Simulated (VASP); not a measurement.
# ZrRh3 (Pm-3m) in VASP: single point with r2SCAN

Aim: the single point of ZrRh3 with r2SCAN.

Program: VASP 6.6.1. These are calculated values, not measurements. Logs are shortened: lines on timing, memory, paths and dates and some standing lists are left out, and cuts for length are marked.

### 1 The cell of the first run

Symmetry: Pm-3m, No. 221, cubic system. The conventional cell has a = 3.930 Å, b = 3.930 Å, c = 3.930 Å, α = 90.00°, β = 90.00°, γ = 90.00°. Within 3.7 Å of Zr (site symmetry m-3m) lie 12 Rh at 2.78 Å. Rh (site symmetry 4/mmm) has 4 Zr at 2.78 Å and 8 Rh at 2.78 Å within 3.7 Å.

### 2 Single point, r2SCAN

POSCAR

```
ZrRh3
1.0
    3.9296883481      0.0000000000      0.0000000000
    0.0000000000      3.9296883481      0.0000000000
    0.0000000000      0.0000000000      3.9296883481
Zr Rh
1 3
Direct
    0.0000000000      0.0000000000      0.0000000000
    0.0000000000      0.5000000000      0.5000000000
    0.5000000000      0.0000000000      0.5000000000
    0.5000000000      0.5000000000      0.0000000000
```

INCAR.step1

```
ALGO     = Normal         # electronic algorithm
EDIFF    = 1E-4           # SCF threshold, eV
ENCUT    = 520            # plane-wave cutoff, eV
GGA      = PE             # functional
ISMEAR   = 0              # smearing method
LASPH    = True           # aspherical terms in the spheres
LCHARG   = False          # write CHGCAR
LREAL    = False          # projectors in reciprocal space
LWAVE    = True           # write WAVECAR
NBANDS   = 36             # bands
NELM     = 100            # most SCF steps
PREC     = Accurate       # precision mode
SIGMA    = 0.1            # smearing width, eV
```

INCAR.step2

```
ALGO     = Normal         # electronic algorithm
EDIFF    = 1E-6           # SCF threshold, eV
ENCUT    = 520            # plane-wave cutoff, eV
ISIF     = 2              # what is computed and relaxed
ISMEAR   = 0              # smearing method
ISTART   = 1            
LASPH    = True           # aspherical terms in the spheres
LCHARG   = False          # write CHGCAR
LMIXTAU  = True         
LREAL    = False          # projectors in reciprocal space
LWAVE    = False          # write WAVECAR
METAGGA  = R2SCAN         # meta-GGA
NBANDS   = 36             # bands
NELM     = 100            # most SCF steps
PREC     = Accurate       # precision mode
SIGMA    = 0.1            # smearing width, eV
```

KPOINTS

```
k-points
0
Gamma
  12 12 12
```

Potentials or basis: VASP PAW PBE potentials, release 64 (Zr_sv, Rh_pv).

On the command line:

```console
> cat potpaw_PBE.64/Zr_sv/POTCAR potpaw_PBE.64/Rh_pv/POTCAR > POTCAR
> cp INCAR.step1 INCAR
> mpirun -np 1 vasp_std > vasp.out
> cp INCAR.step2 INCAR
> mpirun -np 1 vasp_std > vasp.out
```

OUTCAR:

```text
EDIFF = 1E-6
   ENCUT = 520
   ISIF = 2
   ISMEAR = 0
   ISTART = 1
   LASPH = True
   LREAL = False
   METAGGA = R2SCAN
   NELM = 100
   PREC = Accurate

 ion  position               nearest neighbor table
   1  0.000  0.000  0.000-   2 2.78   3 2.78   4 2.78   2 2.78   3 2.78   2 2.78   4 2.78   2 2.78
                             3 2.78   4 2.78   3 2.78   4 2.78
   2  0.000  0.500  0.500-   1 2.78   3 2.78   4 2.78   1 2.78   4 2.78   1 2.78   3 2.78   1 2.78
                             3 2.78   4 2.78   4 2.78   3 2.78
   3  0.500  0.000  0.500-   1 2.78   2 2.78   4 2.78   1 2.78   4 2.78   2 2.78   4 2.78   4 2.78
                             1 2.78   2 2.78   1 2.78   2 2.78
   4  0.500  0.500  0.000-   1 2.78   2 2.78   3 2.78   2 2.78   3 2.78   1 2.78   3 2.78   3 2.78
                             1 2.78   2 2.78   2 2.78   1 2.78

  LATTYP: Found a simple cubic cell.
 ALAT       =     3.9296883481

  Lattice vectors:

 A1 = (   3.9296883481,   0.0000000000,   0.0000000000)
 A2 = (   0.0000000000,   3.9296883481,   0.0000000000)
 A3 = (   0.0000000000,   0.0000000000,   3.9296883481)

Analysis of symmetry for initial positions (statically):
=====================================================================
 Subroutine PRICEL returns:
 Original cell was already a primitive cell.

 Routine SETGRP: Setting up the symmetry group for a
 simple cubic supercell.

 Subroutine GETGRP returns: Found 48 space group operations
 (whereof 48 operations were pure point group operations)
 out of a pool of 48 trial point group operations.

The static configuration has the point symmetry O_h .

Analysis of symmetry for dynamics (positions and initial velocities):
=====================================================================
 Subroutine PRICEL returns:
 Original cell was already a primitive cell.

 Routine SETGRP: Setting up the symmetry group for a
 simple cubic supercell.

 Subroutine GETGRP returns: Found 48 space group operations
 (whereof 48 operations were pure point group operations)
 out of a pool of 48 trial point group operations.

The dynamic configuration has the point symmetry O_h .

 Subroutine INISYM returns: Found 48 space group operations
 (whereof 48 operations are pure point group operations),
 and found     1 'primitive' translations

----------------------------------------------------------------------------------------

                                     Primitive cell

  volume of cell :      60.6840

  direct lattice vectors                    reciprocal lattice vectors
     3.929688348  0.000000000  0.000000000     0.254473106  0.000000000  0.000000000
     0.000000000  3.929688348  0.000000000     0.000000000  0.254473106  0.000000000
     0.000000000  0.000000000  3.929688348     0.000000000  0.000000000  0.254473106

  length of vectors
     3.929688348  3.929688348  3.929688348     0.254473106  0.254473106  0.254473106

  position of ions in fractional coordinates (direct lattice)
     0.000000000  0.000000000  0.000000000
     0.000000000  0.500000000  0.500000000
     0.500000000  0.000000000  0.500000000
     0.500000000  0.500000000  0.000000000

  ion indices of the primitive-cell ions
   primitive index   ion index
                 1           1
                 2           2
                 3           3
                 4           4

----------------------------------------------------------------------------------------

 KPOINTS: k-points

Automatic generation of k-mesh.
 Grid dimensions read from file:
 generate k-points for:   12   12   12

 Generating k-lattice:

  Cartesian coordinates                     Fractional coordinates (reciprocal lattice)
     0.021206092  0.000000000  0.000000000     0.083333333  0.000000000  0.000000000
     0.000000000  0.021206092  0.000000000     0.000000000  0.083333333  0.000000000
     0.000000000  0.000000000  0.021206092     0.000000000  0.000000000  0.083333333

  Length of vectors
     0.021206092  0.021206092  0.021206092

  Shift w.r.t. Gamma in fractional coordinates (k-lattice)
     0.000000000  0.000000000  0.000000000

 Subroutine IBZKPT returns following result:
 ===========================================

 Found     84 irreducible k-points:

 Following reciprocal coordinates:
            Coordinates               Weight
  0.000000  0.000000  0.000000      1.000000
  0.083333  0.000000  0.000000      6.000000
  0.166667  0.000000  0.000000      6.000000
  0.250000  0.000000  0.000000      6.000000
  0.333333  0.000000  0.000000      6.000000
  0.416667  0.000000  0.000000      6.000000
[... 16 lines left out ...]
  0.333333  0.333333  0.000000     12.000000
  0.416667  0.333333  0.000000     24.000000
 [... further k-points ...]
   k-points           NKPTS =     84   k-points in BZ     NKDIM =     84   number of bands    NBANDS=     36
   number of dos      NEDOS =    301   number of ions     NIONS =      4
   total plane-waves  NPLWV =  27000
   dimension x,y,z NGX =    30 NGY =   30 NGZ =   30
   dimension x,y,z NGXF=    60 NGYF=   60 NGZF=   60
   ions per type =               1   3
   NGX,Y,Z   is equivalent  to a cutoff of  12.69, 12.69, 12.69 a.u.
   NGXF,Y,Z  is equivalent  to a cutoff of  25.38, 25.38, 25.38 a.u.
 SYSTEM =  unknown system
   PREC   = accura    normal or accurate (medium, high low for compatibility)
   ISTART =      1    job   : 0-new  1-cont  2-samecut
   ICHARG =      0    charge: 1-file 2-atom 10-const
   ISPIN  =      1    spin polarized calculation?
   LNONCOLLINEAR =      F non collinear calculations
   LSORBIT =      F    spin-orbit coupling
   LASPH  =      T    aspherical Exc in radial PAW
   ENCUT  =  520.0 eV  38.22 Ry    6.18 a.u.   7.31  7.31  7.31*2*pi/ulx,y,z
   NELM   =    100;   NELMIN=  2; NELMDL=  0     # of ELM steps
   EDIFF  = 0.1E-05   stopping-criterion for ELM
   LREAL  =      F    real-space projection
   EDIFFG = 0.1E-04   stopping-criterion for IOM
   NSW    =      0    number of steps for IOM
   IBRION =     -1    ionic relax: 0-MD 1-quasi-New 2-CG
   NFREE  =      0    steps in history (QN), initial steepest desc. (CG)
   ISIF   =      2    stress and relaxation
   ISYM   =      2    0-nonsym 1-usesym 2-fastsym
   POTIM  = 0.5000    time-step for ionic-motion
   TEBEG  =    0.0;   TEEND  =   0.0 temperature during run
   PSTRESS=    0.0 pullay stress
   NELECT =      57.0000    total number of electrons
   NUPDOWN=      -1.0000    fix difference up-down
   EMIN   =  10.00;   EMAX   =-10.00  energy-range for DOS
   EFERMI =   0.00;   METHOD = LEGACY
   ISMEAR =     0;   SIGMA  =   0.10  broadening in eV -4-tet -1-fermi 0-gaus
   EFERMI_NEDOS =   21; number of points for ismear=-14 and -15
   IALGO  =     38    algorithm
   IMIX   =      4    mixing-type and parameters
     AMIX     =   0.40;   BMIX     =  1.00
     AMIX_MAG =   1.60;   BMIX_MAG =  1.00
  volume/ion in A,a.u.               =      15.17       102.38
  Fermi-wavevector in a.u.,A,eV,Ry     =   1.603276  3.029753 34.973701  2.570495
  Thomas-Fermi vector in A             =   2.699965
   LORBIT       =      0    0 simple, 1 ext, 2 COOP (PROOUT), +10 PAW based schemes
   METAGGA = R2SCAN    functional components
   LHFCALC =     F    Hartree Fock is set to
   AEXX    =    0.0000 exact exchange contribution
   IVDW    =     0    specifies the selected vdW correction
   LEPSILON=     F    determine dielectric tensor
   LRPA    =     F    only Hartree local field effects (RPA)
 non-spin polarized calculation
 Gauss-broadening in eV      SIGMA  =   0.10
  energy-cutoff  :      520.00
  volume of cell :       60.68
 maximum number of plane-waves:      1666
 NGX is ok and might be reduce to    30
   NGX = 15   NGY = 15   NGZ = 15

 number of electron      56.9999976 magnetization

 Free energy of the ion-electron system (eV)
  ---------------------------------------------------
  ext. energy  EPLUGINS =         0.00000000
  ---------------------------------------------------
  free energy    TOTEN  =       -98.16063787 eV

  energy without entropy =      -98.14365550  energy(sigma->0) =      -98.15214669

 E-fermi :  11.1541     XC(G=0): -14.4621

 val. band max:       11.1413531556   @ k =   0.2500   0.0833   0.0833
 cond. band min:      11.1577178546   @ k =   0.1667   0.1667   0.0833
 fundamental gap:      0.0163646990
 Fermi energy:        11.1541284596

 k-point     1 :       0.0000    0.0000    0.0000
  band No.  band energies     occupation
      1     -39.0576      2.00000
      2     -36.5824      2.00000
      3     -36.5824      2.00000
      4     -36.5824      2.00000
      5     -36.3636      2.00000
      6     -36.3636      2.00000
[... 28 lines left out ...]
     35      16.6282      0.00000
     36      16.6282      0.00000

 k-point     2 :       0.0833    0.0000    0.0000
  band No.  band energies     occupation
      1     -39.0589      2.00000
      2     -36.5785      2.00000
      3     -36.5785      2.00000
      4     -36.5750      2.00000
      5     -36.3648      2.00000
      6     -36.3648      2.00000
[... 28 lines left out ...]
     35      16.6121      0.00000
     36      16.9398      0.00000

 k-point     3 :       0.1667    0.0000    0.0000
  band No.  band energies     occupation
      1     -39.0626      2.00000
      2     -36.5674      2.00000
      3     -36.5674      2.00000
      4     -36.5536      2.00000
      5     -36.3683      2.00000
      6     -36.3683      2.00000
[... 28 lines left out ...]
     35      16.5702      0.00000
     36      17.7143      0.00000
[... 742 lines left out ...]
 k-point    23 :       0.3333    0.3333    0.0000
  band No.  band energies     occupation
      1     -39.0750      2.00000
      2     -36.5362      2.00000
      3     -36.4753      2.00000
      4     -36.4737      2.00000
      5     -36.4298      2.00000
      6     -36.3881      2.00000
[... 28 lines left out ...]
     35      15.4642      0.00000
     36      17.8946      0.00000

 k-point    24 :       0.4167    0.3333    0.0000
  band No.  band energies     occupation
      1     -39.0756      2.00000
      2     -36.5285      2.00000
      3     -36.4950      2.00000
      4     -36.4520      2.00000
      5     -36.4142      2.00000
      6     -36.3929      2.00000
[... 28 lines left out ...]
     35      15.0962      0.00000
     36      18.0665      0.00000

 [... further k-points ...]

------------------------ aborting loop because EDIFF is reached ----------------------------------------

  FORCE on cell =-STRESS in cart. coord.  units (eV):
  Direction    XX          YY          ZZ          XY          YZ          ZX
  --------------------------------------------------------------------------------------
  -------------------------------------------------------------------------------------
  Total        0.2242141      0.2242141      0.2242141      0.0000000      0.0000000     -0.0000000
  in kB        5.9196932      5.9196932      5.9196932      0.0000000      0.0000000     -0.0000000
  external PRESSURE =       5.9196932 kB  Pullay stress =       0.0000000 kB

 VOLUME and BASIS-vectors are now :
 -----------------------------------------------------------------------------
  energy-cutoff  :      520.00
  volume of cell :       60.68
      direct lattice vectors                 reciprocal lattice vectors
     3.929688348  0.000000000  0.000000000     0.254473106  0.000000000  0.000000000
     0.000000000  3.929688348  0.000000000     0.000000000  0.254473106  0.000000000
     0.000000000  0.000000000  3.929688348     0.000000000  0.000000000  0.254473106

 POSITION                                       TOTAL-FORCE (eV/Angst)
 -----------------------------------------------------------------------------------
      0.00000      0.00000      0.00000         0.000000      0.000000      0.000000
      0.00000      1.96484      1.96484         0.000000      0.000000      0.000000
      1.96484      0.00000      1.96484         0.000000      0.000000      0.000000
      1.96484      1.96484      0.00000         0.000000      0.000000      0.000000
 -----------------------------------------------------------------------------------
    total drift:                                0.000000      0.000000     -0.000000

  FREE ENERGIE OF THE ION-ELECTRON SYSTEM (eV)
  ---------------------------------------------------
  free  energy   TOTEN  =       -98.1606378742 eV

  energy  without entropy=      -98.1436554983  energy(sigma->0) =      -98.15214669
```

Wall time 4.2 min (1 thread of Intel Xeon 6975P-C (Granite Rapids), shared host); peak memory 0.28 GiB.

What came out:

```yaml
Free_energy: -98.1606 eV
Pressure: 0.6 GPa
Band_gap_on_the_k_mesh: zero (an odd number of electrons rules out a gap without spin polarisation)
```

Caveat: the PAW data sets were made with another functional, which shifts forces and pressure a little.
